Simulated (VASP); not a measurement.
# ZrIr2 (Fd-3m) in VASP: notebook, part 2 of 2

VASP 6.6.1. The steps go on from the part before.

### 3 Single point, r2SCAN (16.28 Å³/atom)

This run uses another cell than the first one, of 16.28 Å³/atom.

File POSCAR:

```
ZrIr2
1.0
    0.0000000000      3.6550050112      3.6550050112
    3.6550050112      0.0000000000      3.6550050112
    3.6550050112      3.6550050112      0.0000000000
Zr Ir
2 4
Direct
    0.5000000000      0.5000000000      0.5000000000
    0.7500000000      0.7500000000      0.7500000000
    0.1250000000      0.1250000000      0.1250000000
    0.6250000000      0.1250000000      0.1250000000
    0.1250000000      0.1250000000      0.6250000000
    0.1250000000      0.6250000000      0.1250000000
```

File INCAR.step1:

```
SYSTEM = ZrIr2
ALGO = Normal
EDIFF = 1E-4
ENCUT = 520
GGA = PE
ISMEAR = 0
LASPH = .True.
LCHARG = .False.
LREAL = .False.
LWAVE = .True.
NBANDS = 39
NELM = 100
PREC = Accurate
SIGMA = 0.1
```

File INCAR.step2:

```
SYSTEM = ZrIr2
ALGO = Normal
EDIFF = 1E-6
ENCUT = 520
ISIF = 2
ISMEAR = 0
ISTART = 1
LASPH = .True.
LCHARG = .False.
LMIXTAU = .True.
LREAL = .False.
LWAVE = .False.
METAGGA = R2SCAN
NBANDS = 39
NELM = 100
PREC = Accurate
SIGMA = 0.1
```

File KPOINTS:

```
k-points
0
Gamma
  8 8 8
  0 0 0
```

Potentials or basis: VASP PAW PBE potentials, release 64 (Zr_sv, Ir).

Run with:

```sh
cat potpaw_PBE.64/Zr_sv/POTCAR potpaw_PBE.64/Ir/POTCAR > POTCAR
cp INCAR.step1 INCAR
mpirun -np 1 vasp_std > vasp.out
cp INCAR.step2 INCAR
mpirun -np 1 vasp_std > vasp.out
```

OUTCAR:

```text
SYSTEM = ZrIr2
   EDIFF = 1E-6
   ENCUT = 520
   ISIF = 2
   ISMEAR = 0
   ISTART = 1
   LASPH = .True.
   LREAL = .False.
   METAGGA = R2SCAN
   NELM = 100
   PREC = Accurate

 ion  position               nearest neighbor table
   1  0.500  0.500  0.500-   3 3.03   5 3.03   6 3.03   3 3.03   4 3.03   5 3.03   3 3.03   4 3.03
                             6 3.03   4 3.03   5 3.03   6 3.03   2 3.17   2 3.17   2 3.17   2 3.17
   2  0.750  0.750  0.750-   4 3.03   5 3.03   6 3.03   3 3.03   4 3.03   6 3.03   3 3.03   4 3.03
                             5 3.03   3 3.03   5 3.03   6 3.03   1 3.17   1 3.17   1 3.17   1 3.17
   3  0.125  0.125  0.125-   4 2.58   5 2.58   6 2.58   5 2.58   6 2.58   4 2.58   1 3.03   2 3.03
                             1 3.03   2 3.03   1 3.03   2 3.03
   4  0.625  0.125  0.125-   3 2.58   5 2.58   6 2.58   3 2.58   5 2.58   6 2.58   2 3.03   1 3.03
                             1 3.03   2 3.03   2 3.03   1 3.03
   5  0.125  0.125  0.625-   3 2.58   3 2.58   4 2.58   6 2.58   6 2.58   4 2.58   1 3.03   2 3.03
                             1 3.03   2 3.03   1 3.03   2 3.03
   6  0.125  0.625  0.125-   3 2.58   5 2.58   3 2.58   4 2.58   5 2.58   4 2.58   2 3.03   1 3.03
                             2 3.03   2 3.03   1 3.03   1 3.03

  LATTYP: Found a face centered cubic cell.
 ALAT       =     7.3100100224

  Lattice vectors:

 A1 = (   0.0000000000,   3.6550050112,   3.6550050112)
 A2 = (   3.6550050112,   0.0000000000,   3.6550050112)
 A3 = (   3.6550050112,   3.6550050112,   0.0000000000)

Analysis of symmetry for initial positions (statically):
=====================================================================
 Subroutine PRICEL returns:
 Original cell was already a primitive cell.

 Routine SETGRP: Setting up the symmetry group for a
 face centered cubic supercell.

 Subroutine GETGRP returns: Found 48 space group operations
 (whereof 24 operations were pure point group operations)
 out of a pool of 48 trial point group operations.

The static configuration has the point symmetry T_d .
 The point group associated with its full space group is O_h .

Analysis of symmetry for dynamics (positions and initial velocities):
[... 140 lines left out ...]
     AMIX_MAG =   1.60;   BMIX_MAG =  1.00
  volume/ion in A,a.u.               =      16.28       109.83
  Fermi-wavevector in a.u.,A,eV,Ry     =   1.391748  2.630022 26.353975  1.936962
  Thomas-Fermi vector in A             =   2.515557
   LORBIT       =      0    0 simple, 1 ext, 2 COOP (PROOUT), +10 PAW based schemes
   METAGGA = R2SCAN    functional components
   LHFCALC =     F    Hartree Fock is set to
   AEXX    =    0.0000 exact exchange contribution
   IVDW    =     0    specifies the selected vdW correction
   LEPSILON=     F    determine dielectric tensor
   LRPA    =     F    only Hartree local field effects (RPA)
 non-spin polarized calculation
 Gauss-broadening in eV      SIGMA  =   0.10
  energy-cutoff  :      520.00
  volume of cell :       97.65
 maximum number of plane-waves:      2685
 NGX is ok and might be reduce to    40
   NGX = 19   NGY = 19   NGZ = 19

 number of electron      60.0000005 magnetization

 Free energy of the ion-electron system (eV)
  ---------------------------------------------------
  ext. energy  EPLUGINS =         0.00000000
  ---------------------------------------------------
  free energy    TOTEN  =      -259.44169677 eV

  energy without entropy =     -259.40939623  energy(sigma->0) =     -259.42554650

 E-fermi :  10.4203     XC(G=0): -14.1583

 val. band max:       10.4099939034   @ k =  -0.3750   0.1250   0.0000
 cond. band min:      10.4321114292   @ k =   0.3750   0.2500   0.0000
 fundamental gap:      0.0221175259
 Fermi energy:        10.4202758139

 k-point     1 :       0.0000    0.0000    0.0000
  band No.  band energies     occupation
      1     -40.6989      2.00000
      2     -40.5867      2.00000
      3     -18.1519      2.00000
      4     -18.1519      2.00000
      5     -18.1519      2.00000
      6     -17.8443      2.00000
[... 997 lines left out ...]
     38      13.2160      0.00000
     39      13.9471      0.00000

 [... further k-points ...]
[... 5 lines left out ...]
  --------------------------------------------------------------------------------------
  -------------------------------------------------------------------------------------
  Total        6.0174136      6.0174136      6.0174136     -0.0000000     -0.0000000     -0.0000000
  in kB       98.7248587     98.7248587     98.7248587     -0.0000000     -0.0000000     -0.0000000
  external PRESSURE =      98.7248587 kB  Pullay stress =       0.0000000 kB

 VOLUME and BASIS-vectors are now :
 -----------------------------------------------------------------------------
  energy-cutoff  :      520.00
  volume of cell :       97.65
      direct lattice vectors                 reciprocal lattice vectors
     0.000000000  3.655005011  3.655005011    -0.136798718  0.136798718  0.136798718
     3.655005011  0.000000000  3.655005011     0.136798718 -0.136798718  0.136798718
     3.655005011  3.655005011  0.000000000     0.136798718  0.136798718 -0.136798718

 POSITION                                       TOTAL-FORCE (eV/Angst)
 -----------------------------------------------------------------------------------
      3.65501      3.65501      3.65501        -0.000000     -0.000000     -0.000000
      5.48251      5.48251      5.48251         0.000000      0.000000      0.000000
      0.91375      0.91375      0.91375        -0.000000     -0.000000      0.000000
      0.91375      2.74125      2.74125        -0.000000     -0.000000      0.000000
      2.74125      2.74125      0.91375        -0.000000     -0.000000      0.000000
      2.74125      0.91375      2.74125        -0.000000     -0.000000      0.000000
 -----------------------------------------------------------------------------------
    total drift:                               -0.000000     -0.000000      0.000000

  FREE ENERGIE OF THE ION-ELECTRON SYSTEM (eV)
  ---------------------------------------------------
  free  energy   TOTEN  =      -259.4416967654 eV

  energy  without entropy=     -259.4093962342  energy(sigma->0) =     -259.42554650
```

Run time: 3.9 min. Hardware: 1 thread of Intel Xeon 6975P-C (Granite Rapids), shared host; peak memory 0.31 GiB.

What came out:

- Free energy: -259.4417 eV
- Pressure: 9.9 GPa
- Band gap on the k mesh: zero (bands 30 and 31 overlap by 1.32 eV)

Levels at points of the mesh, in eV from the Fermi level:
| k point | band 26 | band 27 | band 28 | band 29 | band 30 | band 31 | band 32 | band 33 | band 34 | band 35 |
| --- | --- | --- | --- | --- | --- | --- | --- | --- | --- | --- |
| (0.00, 0.00, 0.00) | -1.05 | -1.05 | -1.05 | -1.02 | -1.02 | -1.02 | 1.07 | 1.76 | 1.76 | 1.76 |
| (0.50, 0.00, 0.00) | -1.27 | -1.22 | -0.62 | -0.62 | -0.01 | -0.01 | 0.49 | 0.49 | 0.59 | 1.93 |
| (0.50, 0.50, 0.00) | -3.35 | -1.05 | -1.05 | -0.96 | -0.96 | -0.18 | -0.18 | 1.50 | 1.50 | 2.57 |

Caveat: the cell stands under pressure; the PAW data sets were made with another functional, which shifts forces and pressure a little; spin-orbit coupling is left out, which moves the levels of the heavy elements.

### 4 Single point, r2SCAN (17.28 Å³/atom)

This run uses another cell than the first one, of 17.28 Å³/atom.

POSCAR, as its differences from that of step 3:

```diff
@@ -2,5 +2,5 @@
 1.0
-    0.0000000000      3.6550050112      3.6550050112
-    3.6550050112      0.0000000000      3.6550050112
-    3.6550050112      3.6550050112      0.0000000000
+    0.0000000000      3.7288633954      3.7288633954
+    3.7288633954      0.0000000000      3.7288633954
+    3.7288633954      3.7288633954      0.0000000000
 Zr Ir
```

File INCAR.step1:

```
ALGO = Normal
EDIFF = 1E-4
ENCUT = 520
GGA = PE
ISMEAR = 0
LASPH = T
LCHARG = F
LREAL = F
LWAVE = T
NBANDS = 39
NELM = 100
PREC = Accurate
SIGMA = 0.1
```

File INCAR.step2:

```
ALGO = Normal
EDIFF = 1E-6
ENCUT = 520
ISIF = 2
ISMEAR = 0
ISTART = 1
LASPH = T
LCHARG = F
LMIXTAU = T
LREAL = F
LWAVE = F
METAGGA = R2SCAN
NBANDS = 39
NELM = 100
PREC = Accurate
SIGMA = 0.1
```

File KPOINTS:

```
k-points
0
Gamma
  8 8 8
```

Potentials or basis: VASP PAW PBE potentials, release 64 (Zr_sv, Ir).

Run with:

```sh
cat potpaw_PBE.64/Zr_sv/POTCAR potpaw_PBE.64/Ir/POTCAR > POTCAR
cp INCAR.step1 INCAR
mpirun -np 1 vasp_std > vasp.out
cp INCAR.step2 INCAR
mpirun -np 1 vasp_std > vasp.out
```

OUTCAR:

```text
EDIFF = 1E-6
   ENCUT = 520
   ISIF = 2
   ISMEAR = 0
   ISTART = 1
   LASPH = T
   LREAL = F
   METAGGA = R2SCAN
   NELM = 100
   PREC = Accurate

 ion  position               nearest neighbor table
   1  0.500  0.500  0.500-   3 3.09   5 3.09   6 3.09   3 3.09   4 3.09   5 3.09   3 3.09   4 3.09
                             6 3.09   4 3.09   5 3.09   6 3.09   2 3.23   2 3.23   2 3.23   2 3.23
   2  0.750  0.750  0.750-   4 3.09   5 3.09   6 3.09   3 3.09   4 3.09   6 3.09   3 3.09   4 3.09
                             5 3.09   3 3.09   5 3.09   6 3.09   1 3.23   1 3.23   1 3.23   1 3.23
   3  0.125  0.125  0.125-   4 2.64   5 2.64   6 2.64   5 2.64   6 2.64   4 2.64   1 3.09   2 3.09
                             1 3.09   2 3.09   1 3.09   2 3.09
[... 1224 lines left out ...]
  in kB      -64.3843978    -64.3843978    -64.3843978     -0.0000000     -0.0000000     -0.0000000
  external PRESSURE =     -64.3843978 kB  Pullay stress =       0.0000000 kB

 VOLUME and BASIS-vectors are now :
 -----------------------------------------------------------------------------
  energy-cutoff  :      520.00
  volume of cell :      103.70
      direct lattice vectors                 reciprocal lattice vectors
     0.000000000  3.728863395  3.728863395    -0.134089117  0.134089117  0.134089117
     3.728863395  0.000000000  3.728863395     0.134089117 -0.134089117  0.134089117
     3.728863395  3.728863395  0.000000000     0.134089117  0.134089117 -0.134089117

 POSITION                                       TOTAL-FORCE (eV/Angst)
 -----------------------------------------------------------------------------------
      3.72886      3.72886      3.72886         0.000000      0.000000      0.000000
      5.59330      5.59330      5.59330        -0.000000     -0.000000     -0.000000
      0.93222      0.93222      0.93222        -0.000000     -0.000000     -0.000000
      0.93222      2.79665      2.79665        -0.000000     -0.000000     -0.000000
      2.79665      2.79665      0.93222        -0.000000     -0.000000      0.000000
      2.79665      0.93222      2.79665        -0.000000     -0.000000     -0.000000
 -----------------------------------------------------------------------------------
    total drift:                               -0.000000     -0.000000      0.000000

  FREE ENERGIE OF THE ION-ELECTRON SYSTEM (eV)
  ---------------------------------------------------
  free  energy   TOTEN  =      -259.4900928830 eV

  energy  without entropy=     -259.4557296512  energy(sigma->0) =     -259.47291127
```

OUTCAR.step1:

```text
EDIFF = 1E-4
   ENCUT = 520
   GGA = PE
   ISMEAR = 0
[... 1252 lines left out ...]
      0.93222      0.93222      0.93222        -0.000000     -0.000000      0.000000
      0.93222      2.79665      2.79665        -0.000000     -0.000000      0.000000
      2.79665      2.79665      0.93222        -0.000000     -0.000000      0.000000
      2.79665      0.93222      2.79665        -0.000000     -0.000000      0.000000
 -----------------------------------------------------------------------------------
    total drift:                               -0.000000     -0.000000      0.000000

  FREE ENERGIE OF THE ION-ELECTRON SYSTEM (eV)
  ---------------------------------------------------
  free  energy   TOTEN  =       -56.6127877226 eV

  energy  without entropy=      -56.5758865059  energy(sigma->0) =      -56.59433711
```

OSZICAR.step1:

```text
N       E                     dE             d eps       ncg     rms          rms(c)
DAV:   1     0.693068029660E+03    0.69307E+03   -0.28154E+04  2262   0.155E+03
DAV:   2     0.230345709107E+00   -0.69284E+03   -0.66880E+03  2286   0.488E+02
DAV:   3    -0.546179383177E+02   -0.54848E+02   -0.51725E+02  3275   0.131E+02
DAV:   4    -0.599134977474E+02   -0.52956E+01   -0.52518E+01  3950   0.314E+01
DAV:   5    -0.600480400504E+02   -0.13454E+00   -0.13449E+00  3093   0.444E+00    0.299E+01
DAV:   6    -0.572644952316E+02    0.27835E+01   -0.47084E+00  3012   0.158E+01    0.114E+01
DAV:   7    -0.568173015785E+02    0.44719E+00   -0.29014E+00  3209   0.771E+00    0.344E+00
DAV:   8    -0.566250801977E+02    0.19222E+00   -0.71055E-01  3304   0.505E+00    0.178E+00
DAV:   9    -0.566142002505E+02    0.10880E-01   -0.35096E-02  3000   0.106E+00    0.691E-01
DAV:  10    -0.566126948802E+02    0.15054E-02   -0.45583E-03  3462   0.426E-01    0.843E-02
DAV:  11    -0.566127877226E+02   -0.92842E-04   -0.20881E-04  2004   0.887E-02
   1 F= -.56612788E+02 E0= -.56594337E+02  d E =-.369012E-01
```

Run time: 4.1 min. Hardware: 1 thread of Intel Xeon 6975P-C (Granite Rapids), shared host; peak memory 0.31 GiB.

What came out:

| Property | Result |
| --- | --- |
| Free energy | -259.4901 eV |
| Pressure | -6.4 GPa |
| Band gap on the k mesh | zero (bands 30 and 31 overlap by 1.23 eV) |

Caveat: the cell stands under tension; the PAW data sets were made with another functional, which shifts forces and pressure a little; spin-orbit coupling is left out, which moves the levels of the heavy elements.

### 5 Overview

```csv
cell,gap on the mesh (eV),pressure (GPa)
"a = 5.115 Å, angles 60.0°, 6 atoms",none,20.3
"a = 5.169 Å, angles 60.0°, 6 atoms",none,9.9
"a = 5.273 Å, angles 60.0°, 6 atoms",none,-6.4
```

Alike in all rows: task single point; level r2SCAN; potentials or basis VASP PAW PBE potentials, release 64 (Zr_sv, Ir); no spin polarisation; k mesh 8 × 8 × 8; cutoff (eV) 520; smearing gaussian 0.1 eV.

Caveats: the PAW data sets were made with another functional, which shifts forces and pressure a little; spin-orbit coupling is left out, which moves the levels of the heavy elements; the cell stands under pressure (at least some runs); the cell stands under tension (at least some runs).

Total energies depend on the potentials used, so only differences within one code and one set of settings carry meaning.
